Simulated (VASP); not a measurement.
## A VASP 6.6.1 single-point calculation on RbCdF₃

INCAR

```
LDAU = .TRUE.
LDAUTYPE = 2
SIGMA = 0.1
PREC = Accurate
LREAL = .FALSE.
EDIFF = 1E-7
ISMEAR = -4
LDAUU = 0 6.0 0
LDAUL = -1 2 -1
IBRION = -1
LASPH = .TRUE.
NBANDS = 25
LWAVE = .FALSE.
LCHARG = .FALSE.
LDAUJ = 0 0 0
ENCUT = 520
GGA = PE
LMAXMIX = 4
NSW = 0
NELM = 70
ISIF = 2
```

KPOINTS

```
KPOINTS created by Atomic Simulation Environment
0
Gamma
6 6 6
0 0 0
```

POSCAR

```
Rb Cd F
 1.0000000000000000
     4.4145942294636367   -0.0000000000000000   -0.0000000000000000
     0.0000000000000000    4.4145942294636367    0.0000000000000000
    -0.0000000000000000    0.0000000000000000    4.4145942294636367
 Rb  Cd  F
   1   1   3
Cartesian
  0.0000000000000000 -0.0000000000000000 -0.0000000000000000
  2.2072971147318183  2.2072971147318183  2.2072971147318183
 -0.0000000000000000  2.2072971147318183  2.2072971147318183
  2.2072971147318183  0.0000000000000000  2.2072971147318183
  2.2072971147318183  2.2072971147318183 -0.0000000000000000
```

The recommended PBE PAW datasets give the neutral cell 42 valence electrons.

Command

```
mpirun -np 1 vasp_std
```

Question: Predict the outcome of this run.

Answer: It converged. Results: gap between bands v and c on the k mesh 4.05 eV; least direct gap on the k mesh 4.86 eV; pressure 1.3 GPa. Band v is the last that the valence electrons fill when counted band by band, and c is the next.

OSZICAR

```
N       E                     dE             d eps       ncg     rms          rms(c)
DAV:   1     0.335838939979E+03    0.33584E+03   -0.23899E+04  1000   0.164E+03
DAV:   2    -0.419825564905E+01   -0.34004E+03   -0.33756E+03  1207   0.381E+02
DAV:   3    -0.210304919239E+02   -0.16832E+02   -0.16803E+02  1199   0.971E+01
DAV:   4    -0.213692399682E+02   -0.33875E+00   -0.33857E+00  1471   0.106E+01
DAV:   5    -0.213746345196E+02   -0.53946E-02   -0.53944E-02  1267   0.107E+00    0.157E+01
DAV:   6    -0.188121580013E+02    0.25625E+01   -0.11464E+01  1116   0.395E+01    0.145E+01
DAV:   7    -0.189118920240E+02   -0.99734E-01   -0.12718E+00  1075   0.909E+00    0.805E+00
DAV:   8    -0.189243058256E+02   -0.12414E-01   -0.25042E-01  1030   0.412E+00    0.232E+00
DAV:   9    -0.189176485895E+02    0.66572E-02   -0.61053E-02  1209   0.206E+00    0.390E-01
DAV:  10    -0.189182951400E+02   -0.64655E-03   -0.66816E-03  1183   0.720E-01    0.161E-01
DAV:  11    -0.189183246659E+02   -0.29526E-04   -0.45508E-04  1154   0.200E-01    0.115E-01
DAV:  12    -0.189183943827E+02   -0.69717E-04   -0.11799E-04  1027   0.104E-01    0.102E-02
DAV:  13    -0.189183957164E+02   -0.13337E-05   -0.77950E-06  1212   0.351E-02    0.846E-03
DAV:  14    -0.189183953318E+02    0.38457E-06   -0.24366E-06  1182   0.132E-02    0.108E-03
DAV:  15    -0.189183953606E+02   -0.28794E-07   -0.33789E-08   662   0.205E-03
   1 F= -.18918395E+02 E0= -.18918395E+02  d E =0.000000E+00
```

On sound settings PBE gives a gap of 3.20 eV on its mesh and a pressure of 3.8 GPa for the intended cell.

Time and hardware: the VASP run behind this (5 atoms in its input) took 43 s of wall time on one MPI rank of Intel Xeon Platinum 8488C. The host was shared with other jobs, which can slow a run.
